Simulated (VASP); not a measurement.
# KCrF3 (P4/mmm) in VASP: notebook

KCrF3 is run at these levels: PBEsol; tasks: single point.

Everything below comes from runs of VASP 6.6.1. Logs are shortened: lines on timing, memory, paths and dates and some standing lists are left out, and cuts for length are marked.

### 1 The cell of the first run

The structure is tetragonal, space group P4/mmm (No. 123). The conventional cell has a = 4.094 Å, b = 4.094 Å, c = 4.601 Å, α = 90.00°, β = 90.00°, γ = 90.00°. Within 2.7 Å of Cr (site symmetry 4/mmm) lie 6 F at 2.05 to 2.30 Å. Within 3.1 Å of F (site symmetry 4/mmm) lie 2 Cr at 2.30 Å and 4 K at 2.89 Å and 8 F at 3.08 Å. F (site symmetry mmm) has 2 Cr at 2.05 Å within 2.7 Å. Within 3.8 Å of K (site symmetry 4/mmm) lie 12 F at 2.89 to 3.08 Å and 8 Cr at 3.70 Å.

### 2 Single point, PBEsol, collinear spin, ferromagnetic start

INCAR

```
SYSTEM = KCrF3
ALGO     = Normal         ! electronic algorithm
EDIFF    = 1E-6           ! SCF threshold, eV
ENCUT    = 520            ! plane-wave cutoff, eV
GGA      = PS             ! functional
ISIF     = 2              ! what is computed and relaxed
ISMEAR   = 0              ! smearing method
ISPIN    = 2              ! spin polarisation
LASPH    = .TRUE.         ! aspherical terms in the spheres
LCHARG   = .TRUE.         ! write CHGCAR
LELF     = .TRUE.         ! ELF
LMAXMIX  = 4              ! l up to which the mixer works
LORBIT   = 11             ! projections on sites
LREAL    = .FALSE.        ! projectors in reciprocal space
LVHAR    = .TRUE.       
LWAVE    = .FALSE.        ! write WAVECAR
MAGMOM   = 4 0 0 0 0      ! initial moments
NBANDS   = 33             ! bands
NELM     = 150            ! most SCF steps
PREC     = Accurate       ! precision mode
SIGMA    = 0.05           ! smearing width, eV
```

KPOINTS

```
k-points
0
G
  5 5 4
  0 0 0
```

POSCAR

```
KCrF3
1.0
    4.0936094400      0.0000000000      0.0000000000
    0.0000000000      4.0936094400      0.0000000000
    0.0000000000      0.0000000000      4.6006363700
Cr F K
1 3 1
Direct
    0.0000000000      0.0000000000      0.0000000000
    0.0000000000      0.0000000000      0.5000000000
    0.0000000000      0.5000000000      0.0000000000
    0.5000000000      0.0000000000      0.0000000000
    0.5000000000      0.5000000000      0.5000000000
```

Potentials or basis: VASP PAW PBE potentials, release 64 (Cr_pv, F, K_sv).

On the command line:

```bash
$ cat potpaw_PBE.64/Cr_pv/POTCAR potpaw_PBE.64/F/POTCAR potpaw_PBE.64/K_sv/POTCAR > POTCAR
$ mpirun -np 1 vasp_std > vasp.out
```

OUTCAR:

```text
SYSTEM = KCrF3
   EDIFF = 1E-6
   ENCUT = 520
   GGA = PS
   ISIF = 2
   ISMEAR = 0
   ISPIN = 2
   LASPH = .TRUE.
   LORBIT = 11
   LREAL = .FALSE.
   NELM = 150
   PREC = Accurate

 ion  position               nearest neighbor table
   1  0.000  0.000  0.000-   3 2.05   4 2.05   3 2.05   4 2.05   2 2.30   2 2.30
   2  0.000  0.000  0.500-   1 2.30   1 2.30
   3  0.000  0.500  0.000-   1 2.05   1 2.05
   4  0.500  0.000  0.000-   1 2.05   1 2.05
   5  0.500  0.500  0.500-

  LATTYP: Found a simple tetragonal cell.
 ALAT       =     4.0936094400
 C/A-ratio  =     1.1238581593

  Lattice vectors:

 A1 = (   4.0936094400,   0.0000000000,   0.0000000000)
 A2 = (   0.0000000000,   4.0936094400,   0.0000000000)
 A3 = (   0.0000000000,   0.0000000000,   4.6006363700)

Analysis of symmetry for initial positions (statically):
=====================================================================
 Subroutine PRICEL returns:
 Original cell was already a primitive cell.

 Routine SETGRP: Setting up the symmetry group for a
 simple tetragonal supercell.

 Subroutine GETGRP returns: Found 16 space group operations
 (whereof 16 operations were pure point group operations)
 out of a pool of 16 trial point group operations.

The static configuration has the point symmetry D_4h.

Analysis of symmetry for dynamics (positions and initial velocities):
=====================================================================
 Subroutine PRICEL returns:
 Original cell was already a primitive cell.

 Routine SETGRP: Setting up the symmetry group for a
 simple tetragonal supercell.

 Subroutine GETGRP returns: Found 16 space group operations
 (whereof 16 operations were pure point group operations)
 out of a pool of 16 trial point group operations.

The dynamic configuration has the point symmetry D_4h.

Analysis of structural, dynamic, and magnetic symmetry:
=====================================================================
 Subroutine PRICEL returns:
 Original cell was already a primitive cell.

 Routine SETGRP: Setting up the symmetry group for a
 simple tetragonal supercell.

 Subroutine GETGRP returns: Found 16 space group operations
 (whereof 16 operations were pure point group operations)
 out of a pool of 16 trial point group operations.

The overall configuration has the point symmetry D_4h.

 Subroutine INISYM returns: Found 16 space group operations
 (whereof 16 operations are pure point group operations),
[... 122 lines left out ...]
   AEXX    =    0.0000 exact exchange contribution
   IVDW    =     0    specifies the selected vdW correction
   LEPSILON=     F    determine dielectric tensor
   LRPA    =     F    only Hartree local field effects (RPA)
 spin polarized calculation
 Gauss-broadening in eV      SIGMA  =   0.05
  energy-cutoff  :      520.00
  volume of cell :       77.10
 maximum number of plane-waves:      2097
   NGX = 15   NGY = 15   NGZ = 17

 number of electron      42.0000000 magnetization       4.0000107

 Free energy of the ion-electron system (eV)
  ---------------------------------------------------
  ext. energy  EPLUGINS =         0.00000000
  ---------------------------------------------------
  free energy    TOTEN  =       -29.28789973 eV

  energy without entropy =      -29.28755526  energy(sigma->0) =      -29.28772749

 E-fermi :   3.2265     XC(G=0):  -9.4332

 val. band max:        3.1560973941   @ k =   0.4000   0.4000   0.2500
 cond. band min:       3.2987885553   @ k =   0.4000   0.0000   0.0000
 fundamental gap:      0.1426911613
 Fermi energy:         3.2264986784

 spin component 1

 k-point     1 :       0.0000    0.0000    0.0000
  band No.  band energies     occupation
      1     -41.3477      1.00000
      2     -41.3477      1.00000
      3     -41.0782      1.00000
      4     -27.7405      1.00000
      5     -21.9584      1.00000
      6     -21.6213      1.00000
[... 637 lines left out ...]
     32      11.2376      0.00000
     33      11.3950      0.00000
 Fermi energy:         3.2264986784

 spin component 2

 k-point     1 :       0.0000    0.0000    0.0000
  band No.  band energies     occupation
      1     -37.7035      1.00000
      2     -37.7035      1.00000
      3     -37.1153      1.00000
      4     -27.7385      1.00000
      5     -21.8919      1.00000
      6     -21.5689      1.00000
[... 637 lines left out ...]
     32      12.4139      0.00000
     33      12.5185      0.00000

------------------------ aborting loop because EDIFF is reached ----------------------------------------

  FORCE on cell =-STRESS in cart. coord.  units (eV):
  Direction    XX          YY          ZZ          XY          YZ          ZX
  --------------------------------------------------------------------------------------
  -------------------------------------------------------------------------------------
  Total       -2.0737656     -2.0737656     -2.9449340      0.0000000      0.0000000      0.0000000
  in kB      -43.0962545    -43.0962545    -61.2005640      0.0000000      0.0000000      0.0000000
  external PRESSURE =     -49.1310244 kB  Pullay stress =       0.0000000 kB

 VOLUME and BASIS-vectors are now :
 -----------------------------------------------------------------------------
  energy-cutoff  :      520.00
  volume of cell :       77.10
      direct lattice vectors                 reciprocal lattice vectors
     4.093609440  0.000000000  0.000000000     0.244283197  0.000000000  0.000000000
     0.000000000  4.093609440  0.000000000     0.000000000  0.244283197  0.000000000
     0.000000000  0.000000000  4.600636370     0.000000000  0.000000000  0.217361234

 POSITION                                       TOTAL-FORCE (eV/Angst)
 -----------------------------------------------------------------------------------
      0.00000      0.00000      0.00000         0.000000      0.000000      0.000000
      0.00000      0.00000      2.30032         0.000000      0.000000      0.000000
      0.00000      2.04680      0.00000         0.000000      0.000000      0.000000
      2.04680      0.00000      0.00000         0.000000      0.000000      0.000000
      2.04680      2.04680      2.30032         0.000000      0.000000      0.000000
 -----------------------------------------------------------------------------------
    total drift:                                0.000000     -0.000000      0.000000

  FREE ENERGIE OF THE ION-ELECTRON SYSTEM (eV)
  ---------------------------------------------------
  free  energy   TOTEN  =       -29.2878997328 eV

  energy  without entropy=      -29.2875552556  energy(sigma->0) =      -29.28772749

 total charge

# of ion       s       p       d       tot
------------------------------------------
    1        0.171   6.156   4.119  10.446
    2        1.732   4.314   0.000   6.046
    3        1.730   4.349   0.000   6.079
    4        1.730   4.349   0.000   6.079
    5        1.951   5.567   0.018   7.535
--------------------------------------------------
tot          7.312  24.735   4.137  36.185

 magnetization (x)

# of ion       s       p       d       tot
------------------------------------------
    1        0.032   0.020   3.645   3.697
    2        0.007   0.011   0.000   0.018
    3        0.002   0.011   0.000   0.013
    4        0.002   0.011   0.000   0.013
    5        0.000   0.001   0.001   0.002
--------------------------------------------------
tot          0.043   0.053   3.646   3.742
```

OSZICAR:

```text
N       E                     dE             d eps       ncg     rms          rms(c)
DAV:   1     0.426079788498E+03    0.42608E+03   -0.22397E+04  2376   0.128E+03
DAV:   2    -0.407269237488E+01   -0.43015E+03   -0.41165E+03  2667   0.389E+02
DAV:   3    -0.303732625785E+02   -0.26301E+02   -0.26040E+02  2975   0.102E+02
DAV:   4    -0.316115706682E+02   -0.12383E+01   -0.12345E+01  3762   0.142E+01
DAV:   5    -0.316186485937E+02   -0.70779E-02   -0.70720E-02  2963   0.105E+00    0.137E+01
DAV:   6    -0.292226386396E+02    0.23960E+01   -0.10526E+01  2783   0.235E+01    0.940E+00
DAV:   7    -0.292933131365E+02   -0.70674E-01   -0.88232E-01  2655   0.729E+00    0.645E+00
DAV:   8    -0.292893676183E+02    0.39455E-02   -0.12882E-01  3028   0.251E+00    0.307E+00
DAV:   9    -0.292844755645E+02    0.48921E-02   -0.31894E-02  2809   0.139E+00    0.638E-01
DAV:  10    -0.292872023918E+02   -0.27268E-02   -0.54289E-03  3124   0.451E-01    0.250E-01
DAV:  11    -0.292876942948E+02   -0.49190E-03   -0.67482E-04  2828   0.154E-01    0.908E-02
DAV:  12    -0.292878313913E+02   -0.13710E-03   -0.11944E-04  3071   0.704E-02    0.515E-02
DAV:  13    -0.292878766969E+02   -0.45306E-04   -0.28870E-05  2713   0.350E-02    0.308E-02
DAV:  14    -0.292878982755E+02   -0.21579E-04   -0.25730E-05  2655   0.306E-02    0.833E-03
DAV:  15    -0.292878996368E+02   -0.13613E-05   -0.13977E-06  2258   0.732E-03    0.404E-03
DAV:  16    -0.292878997328E+02   -0.96014E-07   -0.22793E-07  1776   0.311E-03
   1 F= -.29287900E+02 E0= -.29287727E+02  d E =-.344477E-03  mag=     4.0000
```

Wall time 47 s (1 thread of Intel Xeon 6975P-C (Granite Rapids), shared host); peak memory 0.24 GiB.

Results:

- Free energy: -29.2879 eV
- Pressure: -4.9 GPa
- Band gap on the k mesh: zero (filled and empty bands overlap)
- Net moment: 4.00 μB per cell
- Site moments: Cr +3.70; F +0.02, +0.01 (each value once); K +0.00 μB
- Valence electrons inside the program's atomic spheres: Cr 10.45; F 6.05, 6.08 (each value once); K 7.54

Caveat: the cell stands under tension; the PAW data sets were made with another functional, which shifts forces and pressure a little; a cell with one magnetic atom can't hold antiferromagnetic order, which such compounds often take; semilocal functionals often make such compounds metallic where correlation or magnetic order opens a gap, which also shifts bond lengths. With open d or f shells a metallic result of PBEsol can be an artefact of self-interaction; +U or a hybrid may open a gap.

### 3 Single point, PBEsol, collinear spin, ferromagnetic start

INCAR, as its differences from that of step 2:

```diff
@@ -1,3 +1,3 @@
 SYSTEM = KCrF3
-ALGO     = Normal         ! electronic algorithm
+ALGO     = Fast           ! electronic algorithm
 EDIFF    = 1E-6           ! SCF threshold, eV
```

KPOINTS is that of step 2.

POSCAR is that of step 2.

Potentials or basis: VASP PAW PBE potentials, release 64 (Cr_pv, F, K_sv).

On the command line:

```bash
$ cat potpaw_PBE.64/Cr_pv/POTCAR potpaw_PBE.64/F/POTCAR potpaw_PBE.64/K_sv/POTCAR > POTCAR
$ mpirun -np 1 vasp_std > vasp.out
```

Wall time 2.1 min (1 thread of Oxide Virtual Turin-like, shared host); peak memory 0.21 GiB.

It converged, with:

```
Free energy                                           : -29.2879 eV
Pressure                                              : -4.9 GPa
Band gap on the k mesh                                : zero (filled and empty bands overlap)
Net moment                                            : 4.00 μB per cell
Site moments                                          : Cr +3.70; F +0.02, +0.01 (each value once); K +0.00 μB
Valence electrons inside the program's atomic spheres : Cr 10.45; F 6.05, 6.08 (each value once); K 7.54
```

Stress tensor (GPa, compression positive):
```
-4.31  0.00  0.00
 0.00 -4.31  0.00
 0.00  0.00 -6.12
```

Levels at points of the mesh, in eV from the Fermi level:
Spin up:
```csv
k point,band 21,band 22,band 23,band 24,band 25,band 26
"(0.00, 0.00, 0.00)",-1.73,-1.73,-1.00,-0.67,0.89,4.51
"(0.00, 0.00, 0.50)",-1.40,-1.40,-0.66,-0.08,3.36,3.40
```
Spin down:
```csv
k point,band 15,band 16,band 17,band 18,band 19,band 20,band 21,band 22,band 23,band 24
"(0.00, 0.00, 0.00)",-5.86,-5.86,-5.38,-5.18,-5.18,1.15,1.63,1.76,1.76,2.07
"(0.00, 0.00, 0.50)",-6.06,-5.89,-5.89,-5.33,-5.33,1.67,2.09,2.11,2.11,2.97
```

Caveat: the cell stands under tension; the PAW data sets were made with another functional, which shifts forces and pressure a little; a cell with one magnetic atom can't hold antiferromagnetic order, which such compounds often take; semilocal functionals often make such compounds metallic where correlation or magnetic order opens a gap, which also shifts bond lengths. With open d or f shells a metallic result of PBEsol can be an artefact of self-interaction; +U or a hybrid may open a gap.

The gap in the log of VASP goes by the Fermi energy; the results here count the filled bands.